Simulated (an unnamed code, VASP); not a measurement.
# Al31Ga5N36 (Al0.87Ga0.13N, wurtzite): VASP beside the unnamed code, part 2 of 2

Aim: how closely do two programs agree when they are given the same cell, functional and k mesh? The cell is invented: As first built, before any earlier steps moved the atoms or strained the cell (in the runner's words): 3x3x2 conventional cells of the AlN type (72 atoms: 36 N, 31 Al, 5 Ga); Al/Ga share their sites, the best of 600 random draws by like-pair counts in two shells; start lattice by linear mixing of the end members' cells; atoms moved at random by 0.02 A. It may not be a known or stable phase. Of the first pair: The structure shown is the start of the unnamed-code relaxation below; VASP solves that cell, so the two are compared at the walk's first step.

VASP 6.6.1 and the unnamed code.

So far: Starting point; the unnamed code: relaxation, LDA.

### 3. VASP: single point, LDA, start cell, pair 1

Level of this step: LDA; plane waves and PAW (N, Al, Ga_d); invented cell (VASP).

The same cell, functional (in two slightly different forms) and mesh now go to VASP, with its own data sets.

Lines of VASP's logs that name or quote its potential files are left out.

Contents of INCAR:

```
SYSTEM = Al31Ga5N36
PREC = Accurate
ENCUT = 520
EDIFF = 1E-06
NELM = 120
ISMEAR = 0
SIGMA = 0.01
LREAL = Auto
ALGO = Normal
GGA = CA
NBANDS = 224
LORBIT = 11
LWAVE = .FALSE.
LCHARG = .FALSE.
ISIF = 2
LASPH = .TRUE.
GGA_COMPAT = .FALSE.
EFERMI = MIDGAP
KPAR = 8
```

Contents of POSCAR:

```
Al31Ga5N36
1.0
    9.3651300000      0.0000000000      0.0000000000
   -4.6825700000      8.1104400000      0.0000000000
    0.0000000000      0.0000000000     10.0101000000
N Al Ga
36 31 5
Direct
    0.1111706417      0.2218498626      0.1907673250
    0.2217455917      0.1095501600      0.4397758264
    0.1123302907      0.2236993307      0.6865166182
    0.2207164746      0.1108447877      0.9386519615
    0.1131935454      0.5561843747      0.1873407858
    0.2228448508      0.4416529806      0.4401754228
    0.1120820712      0.5568871726      0.6888242875
    0.2211935000      0.4450560019      0.9383023147
    0.1101180123      0.8901243336      0.1858023396
    0.2231868962      0.7751244076      0.4416838993
    0.1097310055      0.8875350782      0.6867264063
    0.2216235812      0.7733859075      0.9379726476
    0.4398690942      0.2162767988      0.1911968911
    0.5579423439      0.1115845749      0.4386369767
    0.4479348237      0.2223923733      0.6902628345
    0.5552984656      0.1097351068      0.9400705288
    0.4403114733      0.5556295343      0.1875705537
    0.5578636430      0.4445134913      0.4408647266
    0.4440321685      0.5574543428      0.6899331675
    0.5555279558      0.4453519168      0.9383123046
    0.4466097185      0.8857225995      0.1900180817
    0.5585744381      0.7811783331      0.4375181067
    0.4401074662      0.8873254719      0.6919411394
    0.5546905620      0.7778739501      0.9393712351
    0.7772308074      0.2211963839      0.1914066793
    0.8897765283      0.1163192133      0.4377478746
    0.7777639687      0.2225403307      0.6894236821
    0.8892203593      0.1149506069      0.9376829402
    0.7728813968      0.5586749917      0.1891989091
    0.8919682054      0.4472753636      0.4423632132
    0.7751147744      0.5521648641      0.6898732280
    0.8927500248      0.4480274806      0.9358048371
    0.7816385518      0.8935150251      0.1942338238
    0.8926236456      0.7764190352      0.4379276930
    0.7782234996      0.8897174506      0.6893137931
    0.8886245693      0.7792055671      0.9398107911
    0.1134252245      0.2260173307      0.0011987892
    0.2228817150      0.1166274579      0.2505569375
    0.2241786217      0.1098460749      0.7475050199
    0.1125445465      0.5536690981      0.9994205852
    0.2220793562      0.4461656827      0.2508366550
    0.1086802341      0.5532868747      0.4982867304
    0.1176741387      0.8908641208      0.9986913218
    0.2220874604      0.7772821203      0.2497977043
    0.1115818250      0.8882255463      0.4972377898
    0.2248866490      0.7826455778      0.7520004795
    0.4467099629      0.2229965329      0.0002996973
    0.5566414422      0.1131257984      0.2509265642
    0.4434920148      0.2213443414      0.4995254793
    0.5560046005      0.1123860111      0.7482842329
    0.4484558349      0.5589339173      0.0003896065
    0.4474610940      0.5532498853      0.4954296161
    0.4428550249      0.8885707804      0.9967432893
    0.5568156059      0.7749271310      0.2450624869
    0.4466702770      0.8862281208      0.4998551463
    0.5544265831      0.7736941522      0.7493831230
    0.7727421343      0.2216155967      0.0001398587
    0.8875367801      0.1111776920      0.2475299947
    0.7746868741      0.2230705116      0.5009840062
    0.7766774092      0.5531759066      0.9980319877
    0.8889099508      0.4443408742      0.2479495709
    0.7747520605      0.5563939811      0.5025923817
    0.8915069822      0.4438970019      0.7479046163
    0.7744826468      0.8833676101      0.9994805247
    0.8856884898      0.7757039076      0.2474201057
    0.7773002003      0.8839840995      0.4996553481
    0.8851774833      0.7754079927      0.7508216701
    0.1101342906      0.2202469903      0.5013836026
    0.2216020029      0.4446984381      0.7499425580
    0.5541952794      0.4442668955      0.2495479566
    0.5546303852      0.4425530551      0.7519605199
    0.8896801461      0.1100186920      0.7517807015
```

Contents of KPOINTS:

```
Automatic mesh
0
Gamma
2 2 2
0 0 0
```

Potentials, in the order of the species: N, Al and Ga_d (LDA family, release 64).

Launch:

```console
> mpirun -np 8 vasp_std
```

Numbers of over 12 decimals in the logs are rounded to 6 here.

The program printed:

```text
[banner, memory and clock lines left out]
running    8 mpi-ranks, on    1 nodes
[...]
|                                                                             |
|           W    W    AA    RRRRR   N    N  II  N    N   GGGG   !!!           |
|           W    W   A  A   R    R  NN   N  II  NN   N  G    G  !!!           |
|           W    W  A    A  R    R  N N  N  II  N N  N  G       !!!           |
|           W WW W  AAAAAA  RRRRR   N  N N  II  N  N N  G  GGG   !            |
|           WW  WW  A    A  R   R   N   NN  II  N   NN  G    G                |
|           W    W  A    A  R    R  N    N  II  N    N   GGGG   !!!           |
|                                                                             |
|     For optimal performance we recommend to set                             |
|       NCORE = 2 up to number-of-cores-per-socket                            |
|     NCORE specifies how many cores store one orbital (NPAR=cpu/NCORE).      |
|     This setting can greatly improve the performance of VASP for DFT.       |
[...]
|     multi-core architectures or massively parallel machines. Do your        |
|     Unfortunately you need to use the default for GW and RPA                |
|     calculations (for HF NCORE is supported but not extensively tested      |
|     yet).                                                                   |
|                                                                             |

 LDA part: xc-table for (Slater(with rela. corr.)+CA(PZ))
 , standard interpolation
 POSCAR, INCAR and KPOINTS ok, starting setup
[...]
entering main loop
       N       E                     dE             d eps       ncg     rms          rms(c)
DAV:   1     0.361802397993E+04    0.36180E+04   -0.13031E+05  3584   0.169E+03
DAV:   2     0.138802119230E+03   -0.34792E+04   -0.32177E+04  4096   0.443E+02
DAV:   3    -0.598542891897E+03   -0.73735E+03   -0.69508E+03  4552   0.190E+02
DAV:   4    -0.663829139041E+03   -0.65286E+02   -0.64526E+02  5144   0.579E+01
[...]
DAV:  15    -0.577180731989E+03    0.52035E-05   -0.44199E-05  5904   0.400E-02    0.880E-03
DAV:  16    -0.577180732079E+03   -0.90589E-07   -0.19724E-05  4720   0.140E-02    0.379E-03
DAV:  17    -0.577180732271E+03   -0.19158E-06   -0.27204E-06  2760   0.574E-03
   1 F= -.57718073E+03 E0= -.57718073E+03  d E =0.000000E+00
```

Parts of OUTCAR (step 3):

```text
 POSITION                                       TOTAL-FORCE (eV/Angst)
 -----------------------------------------------------------------------------------
      0.00230      1.79930      1.90960        -0.259245      0.545523     -0.236062
      1.56370      0.88850      4.40220         0.873647     -0.177825     -0.271993
      0.00450      1.81430      6.87210         0.895117     -0.718734      1.345133
      1.54800      0.89900      9.39600         0.516085      0.363717     -0.032721
     -1.54430      4.51090      1.87530        -0.499490     -0.146943      0.399634
      0.01890      3.58200      4.40620         0.059309      1.280929     -0.517436
     -1.55800      4.51660      6.89520        -0.714722      0.525754     -0.169514
     -0.01250      3.60960      9.39250         0.728767      0.063891      1.363428
     -3.13680      7.21930      1.85990         0.331565     -0.119096      0.782139
     -1.53940      6.28660      4.42130        -0.054342      0.324495     -0.511946
     -3.12830      7.19830      6.87420        -0.125568      0.121489      0.541129
     -1.54590      6.27250      9.38920        -0.100198      0.608787      0.448521
      3.10670      1.75410      1.91390         0.361135      0.311467     -0.504545
      4.70270      0.90500      4.39080        -0.645458     -0.180160      0.412118
[...]
-----------------------------------------------------------------------------------
    total drift:                               -0.009401     -0.004120      0.016436

  FREE ENERGIE OF THE ION-ELECTRON SYSTEM (eV)
  ---------------------------------------------------
  free  energy   TOTEN  =      -577.1807322707 eV

  energy  without entropy=     -577.1807322707  energy(sigma->0) =     -577.18073227
```

The run ends at a pressure of -3.31 GPa, with forces up to 2.1 eV/Å.

### 4. Differences

Known differences besides the potentials themselves: the two LDA forms differ slightly; fixed occupations in the unnamed code, narrow Gaussian smearing in VASP; the cutoff is 420 eV in the unnamed code and 520 eV in VASP (PREC = Accurate, projectors in real space); VASP's log shows a relativistic correction to its local exchange, the unnamed code's none. Total energies have different zeros and are not compared.

Forces on 7 of the 72 atoms, those with the largest forces and the largest differences (eV/Å; atoms numbered as in POSCAR):

```
atom         unnamed x, y, z            VASP x, y, z
  N3    0.864, -0.699, 1.316    0.895, -0.719, 1.345
  N8     0.716, 0.063, 1.326     0.729, 0.064, 1.363
 N20    0.088, -0.216, 1.670    0.087, -0.218, 1.714
 N28    0.051, -0.512, 1.938    0.054, -0.519, 1.991
 N29   1.513, -0.403, -0.588   1.556, -0.395, -0.603
 N33  -0.304, -0.965, -1.056  -0.307, -0.972, -1.068
Al46  -0.428, -1.016, -0.834  -0.441, -1.029, -0.841
```

The forces differ by 12 meV/Å r.m.s., which is 2.2 % of the r.m.s. force of 0.554 eV/Å (both taken over all components).

### 5. The unnamed code: relaxation, LDA

This run makes the geometry at which the two programs are then compared. The cell compared in this pair holds 743.73 Å³, against 760.32 Å³ for the pair before.

The structure compared here is the end of the unnamed-code relaxation.

This is the run of step 2 again, met here at its other cell.

### 6. VASP: single point, LDA, relaxed cell, pair 2

The same cell, functional (in two slightly different forms) and mesh now go to VASP, with its own data sets.

Changes to INCAR since step 3:

```diff
@@ -2,3 +2,3 @@
 PREC = Accurate
-ENCUT = 520
+ENCUT = 600
 EDIFF = 1E-06
```

Contents of POSCAR:

```
Al31Ga5N36
1.0
    9.2896620000      0.0002570000      0.0001880000
   -4.6446130000      8.0445210000      0.0001400000
    0.0002010000      0.0002890000      9.9519380000
N Al Ga
36 31 5
Direct
    0.1113500000      0.2218500000      0.1909300000
    0.2247200000      0.1081600000      0.4371800000
    0.1133000000      0.2198200000      0.6916000000
    0.2221600000      0.1107300000      0.9401000000
    0.1108700000      0.5560100000      0.1896100000
    0.2244600000      0.4491700000      0.4374500000
    0.1088700000      0.5579500000      0.6876400000
    0.2222000000      0.4445200000      0.9454600000
    0.1110200000      0.8882800000      0.1886100000
    0.2225700000      0.7780900000      0.4389500000
    0.1112400000      0.8888400000      0.6892200000
    0.2223600000      0.7776200000      0.9390800000
    0.4424100000      0.2171700000      0.1880900000
    0.5553800000      0.1105800000      0.4389000000
    0.4418900000      0.2170300000      0.6887100000
    0.5559100000      0.1108300000      0.9389900000
    0.4428400000      0.5583200000      0.1890800000
    0.5558000000      0.4440800000      0.4446100000
    0.4465800000      0.5600900000      0.6870800000
    0.5557400000      0.4444000000      0.9446300000
    0.4444000000      0.8887300000      0.1889100000
    0.5555500000      0.7781400000      0.4386100000
    0.4444500000      0.8886700000      0.6892100000
    0.5558500000      0.7779500000      0.9391600000
    0.7774100000      0.2224700000      0.1898100000
    0.8838500000      0.1084500000      0.4376000000
    0.7755400000      0.2244700000      0.6878800000
    0.8886200000      0.1108000000      0.9457000000
    0.7829700000      0.5580300000      0.1883300000
    0.8889200000      0.4443100000      0.4386900000
    0.7830300000      0.5580800000      0.6883900000
    0.8891600000      0.4441300000      0.9391800000
    0.7775300000      0.8879500000      0.1897800000
    0.8893500000      0.7778200000      0.4389600000
    0.7755400000      0.8840500000      0.6877300000
    0.8890600000      0.7779600000      0.9390000000
    0.1116600000      0.2216700000      0.0012200000
    0.2218200000      0.1096600000      0.2481900000
    0.2224600000      0.1090700000      0.7503700000
    0.1106400000      0.5560700000      0.0000400000
    0.2217000000      0.4448300000      0.2481000000
    0.1108900000      0.5562700000      0.4978400000
    0.1110100000      0.8884000000      0.9987800000
    0.2224000000      0.7779800000      0.2487400000
    0.1111900000      0.8881400000      0.4988100000
    0.2224200000      0.7783700000      0.7486500000
    0.4442900000      0.2210100000      0.9990800000
    0.5555200000      0.1100800000      0.2490700000
    0.4445000000      0.2207900000      0.4991600000
    0.5551700000      0.1100800000      0.7489600000
    0.4451500000      0.5566700000      0.0003200000
    0.4448900000      0.5568100000      0.4981500000
    0.4445500000      0.8887500000      0.9987300000
    0.5557400000      0.7787500000      0.2491100000
    0.4445100000      0.8887400000      0.4986000000
    0.5557800000      0.7787400000      0.7491400000
    0.7772400000      0.2226900000      0.0001000000
    0.8882500000      0.1105900000      0.2479500000
    0.7770200000      0.2223800000      0.4979100000
    0.7791600000      0.5561100000      0.9989900000
    0.8895600000      0.4443400000      0.2490800000
    0.7792000000      0.5560600000      0.4990100000
    0.8891900000      0.4447500000      0.7491100000
    0.7772500000      0.8875000000      0.0000700000
    0.8899200000      0.7784400000      0.2490000000
    0.7770100000      0.8876800000      0.4979100000
    0.8898600000      0.7780800000      0.7489000000
    0.1112800000      0.2219100000      0.4979200000
    0.2223000000      0.4458400000      0.7511200000
    0.5558700000      0.4441200000      0.2498400000
    0.5563200000      0.4443000000      0.7497000000
    0.8871800000      0.1098500000      0.7510400000
```

KPOINTS is that of step 3.

Launch:

```console
> mpirun -np 8 vasp_std
```

The program printed:

```text
[banner, memory and clock lines left out]
running    8 mpi-ranks, on    1 nodes
[...]
[... a notice as in an earlier step ...]

|                                                                             |
|           W    W    AA    RRRRR   N    N  II  N    N   GGGG   !!!           |
|           W    W   A  A   R    R  NN   N  II  NN   N  G    G  !!!           |
|           W    W  A    A  R    R  N N  N  II  N N  N  G       !!!           |
|           W WW W  AAAAAA  RRRRR   N  N N  II  N  N N  G  GGG   !            |
|           WW  WW  A    A  R   R   N   NN  II  N   NN  G    G                |
|           W    W  A    A  R    R  N    N  II  N    N   GGGG   !!!           |
|                                                                             |
|     Inconsistent Bravais lattice types found for crystalline and            |
|     reciprocal lattice:                                                     |
|                                                                             |
[...]
|                                                                             |
|     Suggested SOLUTIONS:                                                    |
|      ) Refine the lattice parameters of your structure,                     |
|      ) and/or try changing SYMPREC.                                         |
|                                                                             |

 LDA part: xc-table for (Slater(with rela. corr.)+CA(PZ))
 , standard interpolation
 POSCAR, INCAR and KPOINTS ok, starting setup
[...]
entering main loop
       N       E                     dE             d eps       ncg     rms          rms(c)
DAV:   1     0.417777623756E+04    0.41778E+04   -0.14165E+05  3584   0.188E+03
DAV:   2     0.356677994790E+03   -0.38211E+04   -0.35363E+04  3880   0.513E+02
DAV:   3    -0.580318125501E+03   -0.93700E+03   -0.87902E+03  4576   0.212E+02
DAV:   4    -0.665028169380E+03   -0.84710E+02   -0.83434E+02  4800   0.671E+01
[...]
DAV:  15    -0.578635251024E+03    0.87608E-05   -0.55927E-05  5896   0.418E-02    0.122E-02
DAV:  16    -0.578635249938E+03    0.10858E-05   -0.26452E-05  5392   0.184E-02    0.333E-03
DAV:  17    -0.578635250316E+03   -0.37806E-06   -0.48538E-06  2848   0.770E-03
   1 F= -.57863525E+03 E0= -.57863525E+03  d E =0.000000E+00
```

OUTCAR, selected parts (step 6):

```text
 POSITION                                       TOTAL-FORCE (eV/Angst)
 -----------------------------------------------------------------------------------
      0.00403      1.78476      1.90018         0.000628      0.000614      0.004881
      1.58530      0.87028      4.35085         0.020051     -0.011691     -0.006517
      0.03168      1.76858      6.88281         0.022887     -0.012021      0.010631
      1.54968      0.89110      9.35587        -0.001153      0.001844     -0.000954
     -1.55247      4.47292      1.88709        -0.000190      0.000734      0.002914
     -0.00098      3.61354      4.35358         0.000185      0.024648     -0.007298
     -1.57996      4.48867      6.84345        -0.021136      0.011519     -0.007911
     -0.00027      3.57628      9.40926         0.000444     -0.000349      0.024026
     -3.09434      7.14587      1.87718         0.000751     -0.001327     -0.000033
     -1.54624      6.25955      4.36855         0.000883      0.000368      0.002183
     -3.09480      7.15052      6.85922        -0.000762      0.000433     -0.000288
     -1.54591      6.25591      9.34582         0.000784     -0.001695     -0.001386
      3.10121      1.74720      1.87197         0.000541     -0.024137     -0.006582
      4.64578      0.88983      4.36803         0.000971     -0.000297      0.001448
[...]
-----------------------------------------------------------------------------------
    total drift:                               -0.007833     -0.006148     -0.045934

  FREE ENERGIE OF THE ION-ELECTRON SYSTEM (eV)
  ---------------------------------------------------
  free  energy   TOTEN  =      -578.6352503161 eV

  energy  without entropy=     -578.6352503161  energy(sigma->0) =     -578.63525032
```

The run ends at a pressure of 0.62 GPa, with forces up to 0.029 eV/Å.

### 7. Differences

What differs besides the data sets and the points named for the pairs above, as far as they apply: the cutoff is 420 eV in the unnamed code and 600 eV in VASP (PREC = Accurate, projectors in real space). Total energies have different zeros and are not compared.

Both answers:

```
              quantity  unnamed  VASP  difference
        pressure (GPa)    0.00   0.62       -0.63
gap on the k mesh (eV)   4.033  4.042      -0.009
```

The largest component of a force difference here is 26 meV/Å. A gap on the mesh is an upper bound, since the band edges may lie between its points.

### 8. Results

```
r.m.s. force difference (single point, LDA, start cell, pair 1)           : 2.2 % of the r.m.s. force
difference in gap on the k mesh (single point, LDA, relaxed cell, pair 2) : -0.0090 eV
r.m.s. force difference (single point, LDA, relaxed cell, pair 2)         : 7.4 meV/Å
difference in pressure (single point, LDA, relaxed cell, pair 2)          : -0.63 GPa
```

In words: The r.m.s. force difference is 2.2 % of the r.m.s. force (single point, LDA, start cell, pair 1), within the 3 % picked in this series as the mark of a large difference. How closely two codes agree says nothing of how well the functional describes the real material.

[Lines on the potential files, build, host, timing and source positions are cut from VASP's logs without a mark.]

[Logs are printed without paths, hosts, clocks, repeated set-up lines and the standing remarks that a program may print on its own settings, such as how far it seeks lower states.]

[Hosts, paths, dates, database ids (printed as entryN), source tags and the programs' standing remarks are cut or masked in the printed files.]

[VASP runs that did not converge can be left out without a line of their own.]
